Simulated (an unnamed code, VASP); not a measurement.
# Cu2O (Cuprite): VASP beside the unnamed code, part 2 of 2

Wanted: the spread between two codes on one cell, functional and k mesh. The cell is taken from a series of runs on this material, whose earlier steps may have relaxed, scaled, displaced or heated it; both programs get it as it stands.

VASP 6.6.1 and the unnamed code.

So far: The structure; the unnamed code: relaxation of cell and atoms, PBE.

### Step 3. VASP: relaxation of cell and atoms, PBE

Level of this step: PBE, no spin polarisation; plane waves and PAW (Cu, O) (VASP).

The same cell, functional and mesh now go to VASP, with its own data sets.

Lines of VASP's logs that name or quote its potential files are left out.

The input, INCAR:

```
SYSTEM = Cu2O
PREC = Accurate
ENCUT = 600
EDIFF = 1E-07
NELM = 120
ISMEAR = 0
SIGMA = 0.01
LREAL = .FALSE.
ALGO = Normal
GGA = PE
NBANDS = 34
LASPH = .TRUE.
LORBIT = 11
LWAVE = .FALSE.
LCHARG = .FALSE.
ISIF = 3
IBRION = 2
NSW = 80
EDIFFG = -0.005
GGA_COMPAT = .FALSE.
NELMIN = 4
EFERMI = MIDGAP
KPAR = 2
```

The input, POSCAR:

```
Cu2O
1.0
    4.2982410000      0.0000000000      0.0000000000
    0.0000000000      4.2982410000      0.0000000000
    0.0000000000      0.0000000000      4.2982410000
Cu O
4 2
Direct
    0.2499999418      0.2499999418      0.2499999418
    0.2499999418      0.7500000582      0.7500000582
    0.7500000582      0.7500000582      0.2499999418
    0.7500000582      0.2499999418      0.7500000582
    0.0000000000      0.0000000000      0.0000000000
    0.5000001163      0.5000001163      0.5000001163
```

The input, KPOINTS:

```
Automatic mesh
0
Gamma
8 8 8
0 0 0
```

PAW data sets: Cu and O (PBE family, release 64).

On the command line:

```bash
> mpirun -np 2 vasp_std
```

Numbers of over 12 decimals in the logs are rounded to 6 here.

Log:

```text
[banner, memory and clock lines left out]
running    2 mpi-ranks, on    1 nodes
 distrk:  each k-point on    1 cores,    2 groups
 distr:  one band on    1 cores,    1 groups

 POSCAR found type information on POSCAR CuO
 POSCAR found :  2 types and       6 ions
 LDA part: xc-table for (Slater+PW92), standard interpolation
 POSCAR, INCAR and KPOINTS ok, starting setup
 FFT: planning ... GRIDC
 FFT: planning ... GRID_SOFT
 FFT: planning ... GRID
 WAVECAR not read
 entering main loop
       N       E                     dE             d eps       ncg     rms          rms(c)
DAV:   1     0.551753943933E+03    0.55175E+03   -0.27887E+04  2380   0.286E+03
DAV:   2     0.652575350475E+02   -0.48650E+03   -0.47181E+03  2384   0.501E+02
DAV:   3    -0.265114627725E+02   -0.91769E+02   -0.88473E+02  3256   0.237E+02
DAV:   4    -0.332757651624E+02   -0.67643E+01   -0.66523E+01  3646   0.698E+01
DAV:   5    -0.333570676754E+02   -0.81303E-01   -0.81084E-01  3324   0.982E+00    0.184E+01
DAV:   6    -0.305537377124E+02    0.28033E+01   -0.62100E+01  3190   0.146E+02    0.126E+01
DAV:   7    -0.272115341726E+02    0.33422E+01   -0.15041E+01  3088   0.957E+01    0.328E+00
DAV:   8    -0.273235477529E+02   -0.11201E+00   -0.19895E+00  2970   0.858E+00    0.161E+00
DAV:   9    -0.273002898505E+02    0.23258E-01   -0.11459E-01  3268   0.454E+00    0.679E-01
DAV:  10    -0.272934849701E+02    0.68049E-02   -0.47393E-02  3258   0.354E+00    0.301E-01
DAV:  11    -0.272922473405E+02    0.12376E-02   -0.91271E-03  3942   0.112E+00    0.857E-02
DAV:  12    -0.272921247501E+02    0.12259E-03   -0.11286E-03  3166   0.343E-01    0.239E-02
DAV:  13    -0.272921362704E+02   -0.11520E-04   -0.16579E-04  3282   0.171E-01    0.943E-03
DAV:  14    -0.272921350723E+02    0.11981E-05   -0.12107E-05  2898   0.749E-02    0.285E-03
DAV:  15    -0.272921349859E+02    0.86392E-07   -0.11627E-06  3220   0.193E-02    0.113E-03
DAV:  16    -0.272921349903E+02   -0.44365E-08   -0.14690E-07  1524   0.431E-03
   1 F= -.27292135E+02 E0= -.27292135E+02  d E =-.272921E+02
 curvature:   0.00 expect dE= 0.000E+00 dE for cont linesearch  0.000E+00
 trial: gam= 0.00000 g(F)=  0.265E-39 g(S)=  0.284E-02 ort = 0.000E+00 (trialstep = 0.100E+01)
 search vector abs. value=  0.284E-02
 bond charge predicted
       N       E                     dE             d eps       ncg     rms          rms(c)
DAV:   1    -0.273674813601E+02   -0.75346E-01   -0.11758E+00  2768   0.182E+01    0.222E+00
DAV:   2    -0.273217219992E+02    0.45759E-01   -0.72106E-01  2800   0.157E+01    0.100E+00
DAV:   3    -0.272954418911E+02    0.26280E-01   -0.14024E-01  2838   0.800E+00    0.375E-01
DAV:   4    -0.272938193493E+02    0.16225E-02   -0.27239E-03  3526   0.926E-01    0.199E-01
DAV:   5    -0.272931832267E+02    0.63612E-03   -0.14280E-03  4078   0.732E-01    0.757E-02
DAV:   6    -0.272930737371E+02    0.10949E-03   -0.51869E-04  3710   0.284E-01    0.132E-02
DAV:   7    -0.272930774234E+02   -0.36863E-05   -0.47235E-05  2840   0.436E-02    0.646E-03
DAV:   8    -0.272930788719E+02   -0.14485E-05   -0.21384E-06  3478   0.173E-02    0.857E-04
DAV:   9    -0.272930792350E+02   -0.36307E-06   -0.16373E-07  1540   0.563E-03    0.428E-04
DAV:  10    -0.272930791558E+02    0.79161E-07   -0.20105E-08  1262   0.280E-03
   2 F= -.27293079E+02 E0= -.27293079E+02  d E =-.944166E-03
 trial-energy change:   -0.000944  1 .order   -0.000993   -0.002842    0.000857
 step:   0.7537(harm=  0.7683)  dis= 0.00000  next Energy=   -27.293185 (dE=-0.105E-02)
 bond charge predicted
       N       E                     dE             d eps       ncg     rms          rms(c)
DAV:   1    -0.272977419820E+02   -0.46627E-02   -0.71093E-02  2770   0.443E+00    0.554E-01
DAV:   2    -0.272950749434E+02    0.26670E-02   -0.45402E-02  2780   0.395E+00    0.258E-01
DAV:   3    -0.272933300890E+02    0.17449E-02   -0.89508E-03  2806   0.205E+00    0.892E-02
DAV:   4    -0.272932410293E+02    0.89060E-04   -0.18324E-04  3678   0.209E-01    0.488E-02
DAV:   5    -0.272932053334E+02    0.35696E-04   -0.10063E-04  4134   0.190E-01    0.215E-02
DAV:   6    -0.272931967654E+02    0.85681E-05   -0.38735E-05  3738   0.801E-02    0.373E-03
DAV:   7    -0.272931968484E+02   -0.83064E-07   -0.38096E-06  2710   0.124E-02    0.157E-03
DAV:   8    -0.272931964786E+02    0.36987E-06   -0.14562E-07  1602   0.400E-03    0.226E-04
DAV:   9    -0.272931963957E+02    0.82903E-07   -0.36554E-08  1262   0.255E-03
   3 F= -.27293196E+02 E0= -.27293196E+02  d E =-.106141E-02
 curvature:  -0.38 expect dE=-0.193E-06 dE for cont linesearch -0.193E-06
 trial: gam=-0.01313 g(F)=  0.160E-39 g(S)=  0.503E-06 ort = 0.378E-04 (trialstep = 0.951E+00)
 search vector abs. value=  0.189E-09
 reached required accuracy - stopping structural energy minimisation
```

Parts of OUTCAR (step 3):

```text
ion  position               nearest neighbor table
   1  0.250  0.250  0.250-   5 1.86   6 1.86
   2  0.250  0.750  0.750-   5 1.86   6 1.86
   3  0.750  0.750  0.250-   5 1.86   6 1.86
   4  0.750  0.250  0.750-   5 1.86   6 1.86
   5  0.000  0.000  0.000-   1 1.86   2 1.86   3 1.86   4 1.86
   6  0.500  0.500  0.500-   2 1.86   4 1.86   3 1.86   1 1.86

  LATTYP: Found a simple cubic cell.
 ALAT       =     4.2982410000

 Subroutine GETGRP returns: Found 48 space group operations
 (whereof 24 operations were pure point group operations)

The static configuration has the point symmetry T_d .
 The point group associated with its full space group is O_h .

 Found     35 irreducible k-points:

   k-points           NKPTS =     35   k-points in BZ     NKDIM =     35   number of bands    NBANDS=     34

   dimension x,y,z NGX =    36 NGY =   36 NGZ =   36
   dimension x,y,z NGXF=    72 NGYF=   72 NGZF=   72

   ENCUT  =  600.0 eV  44.10 Ry    6.64 a.u.   8.58  8.58  8.58*2*pi/ulx,y,z

   NELECT =      56.0000    total number of electrons

 k-points in reciprocal lattice and weights: Automatic mesh
   0.00000000  0.00000000  0.00000000       0.002
   0.12500000  0.00000000  0.00000000       0.012
   0.25000000  0.00000000  0.00000000       0.012
   0.37500000  0.00000000  0.00000000       0.012
   0.50000000  0.00000000  0.00000000       0.006
   0.12500000  0.12500000  0.00000000       0.023
   0.25000000  0.12500000  0.00000000       0.047
   0.37500000  0.12500000  0.00000000       0.047
   0.50000000  0.12500000  0.00000000       0.023
[...]
0.50000000  0.50000000  0.37500000       0.012
   0.50000000  0.50000000  0.50000000       0.002

 average (electrostatic) potential at core
       1 -66.3113       2 -66.3113       3 -66.3113       4 -66.3113       5 -72.2083
       6 -72.2083

 E-fermi :   4.6409

 k-point     1 :       0.0000    0.0000    0.0000
  band No.  band energies     occupation
    ...
     24       2.9096      2.00000
     25       2.9096      2.00000
     26       4.4074      2.00000
     27       4.4074      2.00000
     28       4.4074      2.00000
     29       4.8744      0.00000
     30       5.7725      0.00000
     31       5.7725      0.00000
     32      12.1585      0.00000
     33      12.1585      0.00000
    ...

 k-point     2 :       0.1250    0.0000    0.0000
  band No.  band energies     occupation
    ...
     24       2.8960      2.00000
     25       2.8961      2.00000
     26       3.8792      2.00000
     27       4.3708      2.00000
     28       4.3708      2.00000
     29       5.0108      0.00000
     30       6.0119      0.00000
     31       6.3319      0.00000
     32      11.8486      0.00000
     33      12.0862      0.00000
    ...

 k-point     3 :       0.2500    0.0000    0.0000
  band No.  band energies     occupation
    ...
     24       2.9286      2.00000
     25       2.9286      2.00000
     26       3.1398      2.00000
     27       4.2663      2.00000
     28       4.2663      2.00000
     29       5.4003      0.00000
     30       6.6462      0.00000
     31       7.0015      0.00000
     32      11.3617      0.00000
     33      11.6394      0.00000
    ...

  Total        0.0045671      0.0045671      0.0045671     -0.0000000     -0.0000000     -0.0000000
  in kB        0.0915728      0.0915728      0.0915728     -0.0000000     -0.0000000     -0.0000000
  external PRESSURE =       0.0915728 kB  Pullay stress =       0.0000000 kB

  energy-cutoff  :      600.00
  volume of cell :       79.91
      direct lattice vectors                 reciprocal lattice vectors
     4.307182647  0.000000000 -0.000000000     0.232170326  0.000000000  0.000000000
     0.000000000  4.307182647  0.000000000    -0.000000000  0.232170326  0.000000000
     0.000000000 -0.000000000  4.307182647     0.000000000  0.000000000  0.232170326

 POSITION                                       TOTAL-FORCE (eV/Angst)
 -----------------------------------------------------------------------------------
      1.07680      1.07680      1.07680         0.000000      0.000000     -0.000000
      1.07680      3.23039      3.23039        -0.000000      0.000000     -0.000000
      3.23039      3.23039      1.07680         0.000000     -0.000000      0.000000
      3.23039      1.07680      3.23039        -0.000000     -0.000000      0.000000
      0.00000      0.00000      0.00000        -0.000000      0.000000      0.000000
      2.15359      2.15359      2.15359         0.000000     -0.000000      0.000000
 -----------------------------------------------------------------------------------
    total drift:                               -0.000570     -0.000570     -0.000570

  FREE ENERGIE OF THE ION-ELECTRON SYSTEM (eV)
  ---------------------------------------------------
  free  energy   TOTEN  =       -27.2931963957 eV

  energy  without entropy=      -27.2931963957  energy(sigma->0) =      -27.29319640

 reached required accuracy - stopping structural energy minimisation

 total charge
# of ion       s       p       d       tot
------------------------------------------
    1        0.414   0.305   9.224   9.943
    2        0.414   0.305   9.224   9.943
    3        0.414   0.305   9.224   9.943
    4        0.414   0.305   9.224   9.943
    5        1.541   3.468   0.000   5.009
    6        1.541   3.468   0.000   5.009
--------------------------------------------------
tot          4.737   8.158  36.896  49.790

[... 3 further parts left out ...]
```

CONTCAR:

```
Cu2O
   1.00000000000000
     4.3071826470829997    0.0000000000000000   -0.0000000000000000
     0.0000000000000000    4.3071826470829997    0.0000000000000000
     0.0000000000000000   -0.0000000000000000    4.3071826470829997
  Cu              O
     4     2
Direct
     0.2499999417999987    0.2499999417999987    0.2499999417999987
     0.2499999417999987    0.7500000582000013    0.7500000582000013
     0.7500000582000013    0.7500000582000013    0.2499999417999987
     0.7500000582000013    0.2499999417999987    0.7500000582000013
     0.0000000000000000    0.0000000000000000    0.0000000000000000
     0.5000001163000007    0.5000001163000007    0.5000001163000007
```

This run has no spin polarisation, so a moment on Cu, if there is one, isn't seen.

### Step 4. Side by side

Known differences besides the potentials themselves: fixed occupations in the unnamed code, narrow Gaussian smearing in VASP; the data sets hold 88 valence electrons in the unnamed code (on its default PAW (the set named soft_2) files) and 56 in VASP; the cutoff is 420 eV in the unnamed code and 600 eV in VASP; the unnamed code adds a Pulay correction to the stress that steers its cell, VASP none. Total energies have different zeros and are not compared.

Both answers:

| quantity | unnamed code | VASP | difference |
| --- | --- | --- | --- |
| volume (Å³) | 79.41 | 79.91 | -0.62 % |
| edge a after relaxation, in the typed setting (Å) | 4.298 | 4.307 | -0.21 % |

### Step 5. Results

- difference in volume (relaxation of cell and atoms, PBE): -0.62 %

What this shows: The difference in volume is -0.62 % (relaxation of cell and atoms, PBE), within the 1.2 % picked in this series as the mark of a large difference, as far as the stopping tolerances let one tell. The data sets hold unlike numbers of valence electrons (88 in the unnamed code and 56 in VASP), so part of the differences may come from the potentials. Such differences can come from data sets, numerical settings and the points named under the comparisons, not from the functional's error against experiment.

[Lines on the potential files, build, host, timing and source positions are cut from VASP's logs without a mark.]

[Logs are printed without paths, hosts, clocks, repeated set-up lines and the standing remarks that a program may print on its own settings, such as how far it seeks lower states.]

[Hosts, paths, dates, database ids (printed as entryN), source tags and the programs' standing remarks are cut or masked in the printed files.]

[VASP runs that did not converge can be left out without a line of their own.]
